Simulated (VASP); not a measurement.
# BaAlGeH (P3m1) in VASP: single point with r2SCAN

Aim: the single point of BaAlGeH with r2SCAN.

All numbers are computed with VASP 6.6.1; they aren't measurements. Logs are shortened: lines on timing, memory, paths and dates and some standing lists are left out, and cuts for length are marked.

### 1 The crystal as given

Symmetry: P3m1, No. 156, trigonal system. The conventional cell has a = 4.376 Å, b = 4.376 Å, c = 5.254 Å, α = 90.00°, β = 90.00°, γ = 120.00°. Ba (site symmetry 3m) is surrounded by 3 H at 2.62 Å. Al (site symmetry 3m) has 1 H at 1.74 Å as nearest neighbours. Around Ge (site symmetry 3m) lie 3 Al at 2.57 Å. H (site symmetry 3m) is surrounded by 1 Al at 1.74 Å.

### 2 Single point, r2SCAN

POSCAR reads:

```
BaAlGeH
1.0
    4.3762516800      0.0000000000      0.0000000000
   -2.1881258400      3.7899433000      0.0000000000
    0.0000000000      0.0000000000      5.2537703000
Ba Al Ge H
1 1 1 1
Direct
    0.0000000000      0.0000000000      0.0000000000
    0.6666700000      0.3333300000      0.5395000000
    0.3333300000      0.6666700000      0.4551000000
    0.6666700000      0.3333300000      0.8703000000
```

INCAR.step1 reads:

```
PREC = Accurate
ENCUT = 520
ISMEAR = -1
SIGMA = 0.1
LREAL = False
LASPH = True
NELM = 80
NBANDS = 22
GGA = PE
ALGO = Normal
EDIFF = 1E-4
LWAVE = True
LCHARG = False
```

INCAR.step2 reads:

```
PREC = Accurate
ENCUT = 520
EDIFF = 1E-6
ISMEAR = -1
SIGMA = 0.1
LREAL = False
LASPH = True
NELM = 80
ALGO = Normal
ISIF = 2
LWAVE = False
LCHARG = False
METAGGA = R2SCAN
LMIXTAU = True
NBANDS = 22
ISTART = 1
```

KPOINTS reads:

```
Automatic mesh
0
Gamma
  7 7 5
```

Potentials or basis: VASP PAW PBE potentials, release 64 (Ba_sv, Al, Ge_d, H).

Run with:

```bash
$ cat potpaw_PBE.64/Ba_sv/POTCAR potpaw_PBE.64/Al/POTCAR potpaw_PBE.64/Ge_d/POTCAR potpaw_PBE.64/H/POTCAR > POTCAR
$ cp INCAR.step1 INCAR
$ mpirun -np 1 vasp_std > vasp.out
$ cp INCAR.step2 INCAR
$ mpirun -np 1 vasp_std > vasp.out
```

OUTCAR:

```text
PREC = Accurate
   ENCUT = 520
   EDIFF = 1E-6
   ISMEAR = -1
   LREAL = False
   LASPH = True
   NELM = 80
   ISIF = 2
   METAGGA = R2SCAN
   ISTART = 1

 ion  position               nearest neighbor table
   1  0.000  0.000  0.000-   4 2.62   4 2.62   4 2.62   3 3.48   3 3.48   3 3.48   2 3.50   2 3.50
                             2 3.50   2 3.80   2 3.80   2 3.80   3 3.82   3 3.82   3 3.82
   2  0.667  0.333  0.539-   4 1.74   3 2.57   3 2.57   3 2.57   1 3.50   1 3.50   1 3.50   1 3.80
                             1 3.80   1 3.80
   3  0.333  0.667  0.455-   2 2.57   2 2.57   2 2.57   1 3.48   1 3.48   1 3.48   1 3.82   1 3.82
                             1 3.82
   4  0.667  0.333  0.870-   2 1.74   1 2.62   1 2.62   1 2.62

  LATTYP: Found a hexagonal cell.
 ALAT       =     4.3762516800
 C/A-ratio  =     1.2005183166

  Lattice vectors:

 A1 = (   4.3762516800,   0.0000000000,   0.0000000000)
 A2 = (  -2.1881258400,   3.7899433000,   0.0000000000)
 A3 = (   0.0000000000,   0.0000000000,   5.2537703000)

Analysis of symmetry for initial positions (statically):
=====================================================================
 Subroutine PRICEL returns:
 Original cell was already a primitive cell.

 Routine SETGRP: Setting up the symmetry group for a
 hexagonal supercell.

 Subroutine GETGRP returns: Found  2 space group operations
 (whereof  2 operations were pure point group operations)
 out of a pool of 24 trial point group operations.

The static configuration has the point symmetry C_1h.

Analysis of symmetry for dynamics (positions and initial velocities):
=====================================================================
 Subroutine PRICEL returns:
 Original cell was already a primitive cell.

 Routine SETGRP: Setting up the symmetry group for a
 hexagonal supercell.

 Subroutine GETGRP returns: Found  2 space group operations
 (whereof  2 operations were pure point group operations)
 out of a pool of 24 trial point group operations.

The dynamic configuration has the point symmetry C_1h.

 Subroutine INISYM returns: Found  2 space group operations
 (whereof  2 operations are pure point group operations),
 and found     1 'primitive' translations

----------------------------------------------------------------------------------------

                                     Primitive cell

  volume of cell :      87.1377

  direct lattice vectors                    reciprocal lattice vectors
     4.376251680  0.000000000  0.000000000     0.228506053  0.131928095  0.000000000
    -2.188125840  3.789943300  0.000000000     0.000000000  0.263856190  0.000000000
     0.000000000  0.000000000  5.253770300     0.000000000  0.000000000  0.190339498

  length of vectors
     4.376251680  4.376250097  5.253770300     0.263856095  0.263856190  0.190339498

  position of ions in fractional coordinates (direct lattice)
     0.000000000  0.000000000  0.000000000
     0.666670000  0.333330000  0.539500000
     0.333330000  0.666670000  0.455100000
     0.666670000  0.333330000  0.870300000

  ion indices of the primitive-cell ions
   primitive index   ion index
                 1           1
                 2           2
                 3           3
                 4           4

----------------------------------------------------------------------------------------

 KPOINTS: Automatic mesh

Automatic generation of k-mesh.
 Grid dimensions read from file:
 generate k-points for:    7    7    5

 Generating k-lattice:

  Cartesian coordinates                     Fractional coordinates (reciprocal lattice)
     0.032643722  0.018846871  0.000000000     0.142857143  0.000000000  0.000000000
     0.000000000  0.037693741  0.000000000     0.000000000  0.142857143  0.000000000
     0.000000000  0.000000000  0.038067900     0.000000000  0.000000000  0.200000000

  Length of vectors
     0.037693728  0.037693741  0.038067900

  Shift w.r.t. Gamma in fractional coordinates (k-lattice)
     0.000000000  0.000000000  0.000000000

 Subroutine IBZKPT returns following result:
 ===========================================

 Found     72 irreducible k-points:

 Following reciprocal coordinates:
            Coordinates               Weight
  0.000000  0.000000  0.000000      1.000000
  0.142857  0.000000  0.000000      4.000000
 -0.142857  0.142857  0.000000      2.000000
  0.285714  0.000000  0.000000      4.000000
 -0.285714  0.285714  0.000000      2.000000
  0.428571  0.000000  0.000000      4.000000
[... 16 lines left out ...]
  0.000000  0.285714  0.200000      4.000000
 -0.285714  0.285714  0.200000      2.000000
 [... further k-points ...]
   k-points           NKPTS =     72   k-points in BZ     NKDIM =     72   number of bands    NBANDS=     22
   number of dos      NEDOS =    301   number of ions     NIONS =      4
   total plane-waves  NPLWV =  51840
   dimension x,y,z NGX =    36 NGY =   36 NGZ =   40
   dimension x,y,z NGXF=    72 NGYF=   72 NGZF=   80
   ions per type =               1   1   1   1
   NGX,Y,Z   is equivalent  to a cutoff of  13.68, 13.68, 12.66 a.u.
   NGXF,Y,Z  is equivalent  to a cutoff of  27.35, 27.35, 25.31 a.u.
 SYSTEM =  unknown system
   PREC   = accura    normal or accurate (medium, high low for compatibility)
   ISTART =      1    job   : 0-new  1-cont  2-samecut
   ICHARG =      0    charge: 1-file 2-atom 10-const
   ISPIN  =      1    spin polarized calculation?
   LNONCOLLINEAR =      F non collinear calculations
   LSORBIT =      F    spin-orbit coupling
   LASPH  =      T    aspherical Exc in radial PAW
   ENCUT  =  520.0 eV  38.22 Ry    6.18 a.u.   8.14  8.14  9.77*2*pi/ulx,y,z
   NELM   =     80;   NELMIN=  2; NELMDL=  0     # of ELM steps
   EDIFF  = 0.1E-05   stopping-criterion for ELM
   LREAL  =      F    real-space projection
   EDIFFG = 0.1E-04   stopping-criterion for IOM
   NSW    =      0    number of steps for IOM
   IBRION =     -1    ionic relax: 0-MD 1-quasi-New 2-CG
   NFREE  =      0    steps in history (QN), initial steepest desc. (CG)
   ISIF   =      2    stress and relaxation
   ISYM   =      2    0-nonsym 1-usesym 2-fastsym
   POTIM  = 0.5000    time-step for ionic-motion
   TEBEG  =    0.0;   TEEND  =   0.0 temperature during run
   PSTRESS=    0.0 pullay stress
   NELECT =      28.0000    total number of electrons
   NUPDOWN=      -1.0000    fix difference up-down
   EMIN   =  10.00;   EMAX   =-10.00  energy-range for DOS
   EFERMI =   0.00;   METHOD = LEGACY
   ISMEAR =    -1;   SIGMA  =   0.10  broadening in eV -4-tet -1-fermi 0-gaus
   EFERMI_NEDOS =   21; number of points for ismear=-14 and -15
   IALGO  =     38    algorithm
   IMIX   =      4    mixing-type and parameters
     AMIX     =   0.40;   BMIX     =  1.00
     AMIX_MAG =   1.60;   BMIX_MAG =  1.00
  volume/ion in A,a.u.               =      21.78       147.01
  Fermi-wavevector in a.u.,A,eV,Ry     =   1.121309  2.118968 17.107079  1.257335
  Thomas-Fermi vector in A             =   2.257962
   LORBIT       =      0    0 simple, 1 ext, 2 COOP (PROOUT), +10 PAW based schemes
   METAGGA = R2SCAN    functional components
   LHFCALC =     F    Hartree Fock is set to
   AEXX    =    0.0000 exact exchange contribution
   IVDW    =     0    specifies the selected vdW correction
   LEPSILON=     F    determine dielectric tensor
   LRPA    =     F    only Hartree local field effects (RPA)
 non-spin polarized calculation
  energy-cutoff  :      520.00
  volume of cell :       87.14
 maximum number of plane-waves:      2355
 NGX is ok and might be reduce to    36
   NGX = 17   NGY = 17   NGZ = 19

 number of electron      27.9999986 magnetization

 Free energy of the ion-electron system (eV)
  ---------------------------------------------------
  ext. energy  EPLUGINS =         0.00000000
  ---------------------------------------------------
  free energy    TOTEN  =       -52.96879406 eV

  energy without entropy =      -52.96830302  energy(sigma->0) =      -52.96854854

 E-fermi :   3.9117     XC(G=0):  -9.8485

 val. band max:        3.3262853251   @ k =   0.0000   0.0000   0.4000
 cond. band min:       4.4586470136   @ k =  -0.4286   0.4286   0.2000
 fundamental gap:      1.1323616885
 Fermi energy:         3.9116725733

 k-point     1 :       0.0000    0.0000    0.0000
  band No.  band energies     occupation
      1     -24.8901      2.00000
      2     -20.4150      2.00000
      3     -20.4150      2.00000
      4     -20.3684      2.00000
      5     -20.3683      2.00000
      6     -20.3637      2.00000
[... 14 lines left out ...]
     21       8.2270      0.00000
     22       8.2270      0.00000

 k-point     2 :       0.1429    0.0000    0.0000
  band No.  band energies     occupation
      1     -24.8819      2.00000
      2     -20.4150      2.00000
      3     -20.4144      2.00000
      4     -20.3686      2.00000
      5     -20.3684      2.00000
      6     -20.3634      2.00000
[... 14 lines left out ...]
     21       8.8425      0.00000
     22       8.9042      0.00000

 k-point     3 :      -0.1429    0.1429    0.0000
  band No.  band energies     occupation
      1     -24.8819      2.00000
      2     -20.4150      2.00000
      3     -20.4144      2.00000
      4     -20.3686      2.00000
      5     -20.3684      2.00000
      6     -20.3634      2.00000
[... 14 lines left out ...]
     21       8.8425      0.00000
     22       8.9042      0.00000

 k-point     4 :       0.2857    0.0000    0.0000
  band No.  band energies     occupation
      1     -24.8633      2.00000
      2     -20.4151      2.00000
      3     -20.4130      2.00000
      4     -20.3692      2.00000
      5     -20.3685      2.00000
      6     -20.3625      2.00000
[... 14 lines left out ...]
     21      10.1148      0.00000
     22      10.6266      0.00000

 k-point     5 :      -0.2857    0.2857    0.0000
  band No.  band energies     occupation
      1     -24.8633      2.00000
      2     -20.4151      2.00000
      3     -20.4130      2.00000
      4     -20.3691      2.00000
      5     -20.3685      2.00000
      6     -20.3625      2.00000
[... 14 lines left out ...]
     21      10.1147      0.00000
     22      10.6267      0.00000

 k-point     6 :       0.4286    0.0000    0.0000
  band No.  band energies     occupation
      1     -24.8482      2.00000
      2     -20.4152      2.00000
      3     -20.4119      2.00000
      4     -20.3696      2.00000
      5     -20.3686      2.00000
      6     -20.3619      2.00000
[... 14 lines left out ...]
     21      11.3646      0.00000
     22      12.2823      0.00000

 k-point     7 :      -0.4286    0.4286    0.0000
  band No.  band energies     occupation
      1     -24.8482      2.00000
      2     -20.4152      2.00000
      3     -20.4119      2.00000
      4     -20.3696      2.00000
      5     -20.3686      2.00000
      6     -20.3619      2.00000
[... 324 lines left out ...]
      6     -20.3633      2.00000
[... 14 lines left out ...]
     21       8.7575      0.00000
     22       9.7313      0.00000

 k-point    21 :       0.1429   -0.1429    0.2000
  band No.  band energies     occupation
      1     -24.8809      2.00000
      2     -20.4150      2.00000
      3     -20.4144      2.00000
      4     -20.3686      2.00000
      5     -20.3685      2.00000
      6     -20.3633      2.00000
[... 14 lines left out ...]
     21       9.1809      0.00000
     22       9.1965      0.00000

 k-point    22 :       0.2857    0.0000    0.2000
  band No.  band energies     occupation
      1     -24.8624      2.00000
      2     -20.4152      2.00000
      3     -20.4130      2.00000
      4     -20.3690      2.00000
      5     -20.3686      2.00000
      6     -20.3625      2.00000
[... 14 lines left out ...]
     21      10.0134      0.00000
     22      10.5806      0.00000

 k-point    23 :       0.0000    0.2857    0.2000
  band No.  band energies     occupation
      1     -24.8624      2.00000
      2     -20.4151      2.00000
      3     -20.4130      2.00000
      4     -20.3690      2.00000
      5     -20.3685      2.00000
      6     -20.3625      2.00000
[... 14 lines left out ...]
     21       9.7319      0.00000
     22       9.8164      0.00000

 k-point    24 :      -0.2857    0.2857    0.2000
  band No.  band energies     occupation
      1     -24.8624      2.00000
      2     -20.4152      2.00000
      3     -20.4130      2.00000
      4     -20.3690      2.00000
      5     -20.3686      2.00000
      6     -20.3624      2.00000
[... 14 lines left out ...]
     21      10.0134      0.00000
     22      10.5807      0.00000

 [... further k-points ...]

------------------------ aborting loop because EDIFF is reached ----------------------------------------

  FORCE on cell =-STRESS in cart. coord.  units (eV):
  Direction    XX          YY          ZZ          XY          YZ          ZX
  --------------------------------------------------------------------------------------
  -------------------------------------------------------------------------------------
  Total       -0.3721497     -0.3718943     -0.0652877      0.0002209      0.0000596     -0.0001031
  in kB       -6.8426159     -6.8379192     -1.2004276      0.0040618      0.0010950     -0.0018957
  external PRESSURE =      -4.9603209 kB  Pullay stress =       0.0000000 kB

 VOLUME and BASIS-vectors are now :
 -----------------------------------------------------------------------------
  energy-cutoff  :      520.00
  volume of cell :       87.14
      direct lattice vectors                 reciprocal lattice vectors
     4.376251680  0.000000000  0.000000000     0.228506053  0.131928095  0.000000000
    -2.188125840  3.789943300  0.000000000     0.000000000  0.263856190  0.000000000
     0.000000000  0.000000000  5.253770300     0.000000000  0.000000000  0.190339498

 POSITION                                       TOTAL-FORCE (eV/Angst)
 -----------------------------------------------------------------------------------
      0.00000      0.00000      0.00000         0.000042     -0.000024      0.011024
      2.18815      1.26330      2.83441        -0.000328      0.000189      0.103222
     -0.00002      2.52664      2.39099         0.000354     -0.000205      0.002276
      2.18815      1.26330      4.57236        -0.000068      0.000039     -0.116522
 -----------------------------------------------------------------------------------
    total drift:                               -0.000017     -0.000012      0.009904

  FREE ENERGIE OF THE ION-ELECTRON SYSTEM (eV)
  ---------------------------------------------------
  free  energy   TOTEN  =       -52.9687940577 eV

  energy  without entropy=      -52.9683030218  energy(sigma->0) =      -52.96854854
```

Run time: 3.1 min. Hardware: 1 thread of Intel Xeon 6975P-C (Granite Rapids), shared host; peak memory 0.35 GiB.

What came out:

```
Free energy            : -52.9688 eV
Pressure               : -0.5 GPa
Largest force          : 0.117 eV/Å
Band gap on the k mesh : 1.13 eV, indirect (least direct gap 1.46 eV)
```

Forces in eV/Å, atoms in the order of the input:
```
Ba   0.000  0.000  0.011
Al   0.000  0.000  0.103
Ge   0.000  0.000  0.002
H    0.000  0.000 -0.117
```

Stress tensor (GPa, compression positive):
```
-0.68  0.00  0.00
 0.00 -0.68  0.00
 0.00  0.00 -0.12
```

Caveat: the PAW data sets were made with another functional, which shifts forces and pressure a little; spin-orbit coupling is left out, which moves the levels of the heavy elements; an odd mesh through Γ misses points on the zone boundary, where band edges often lie.
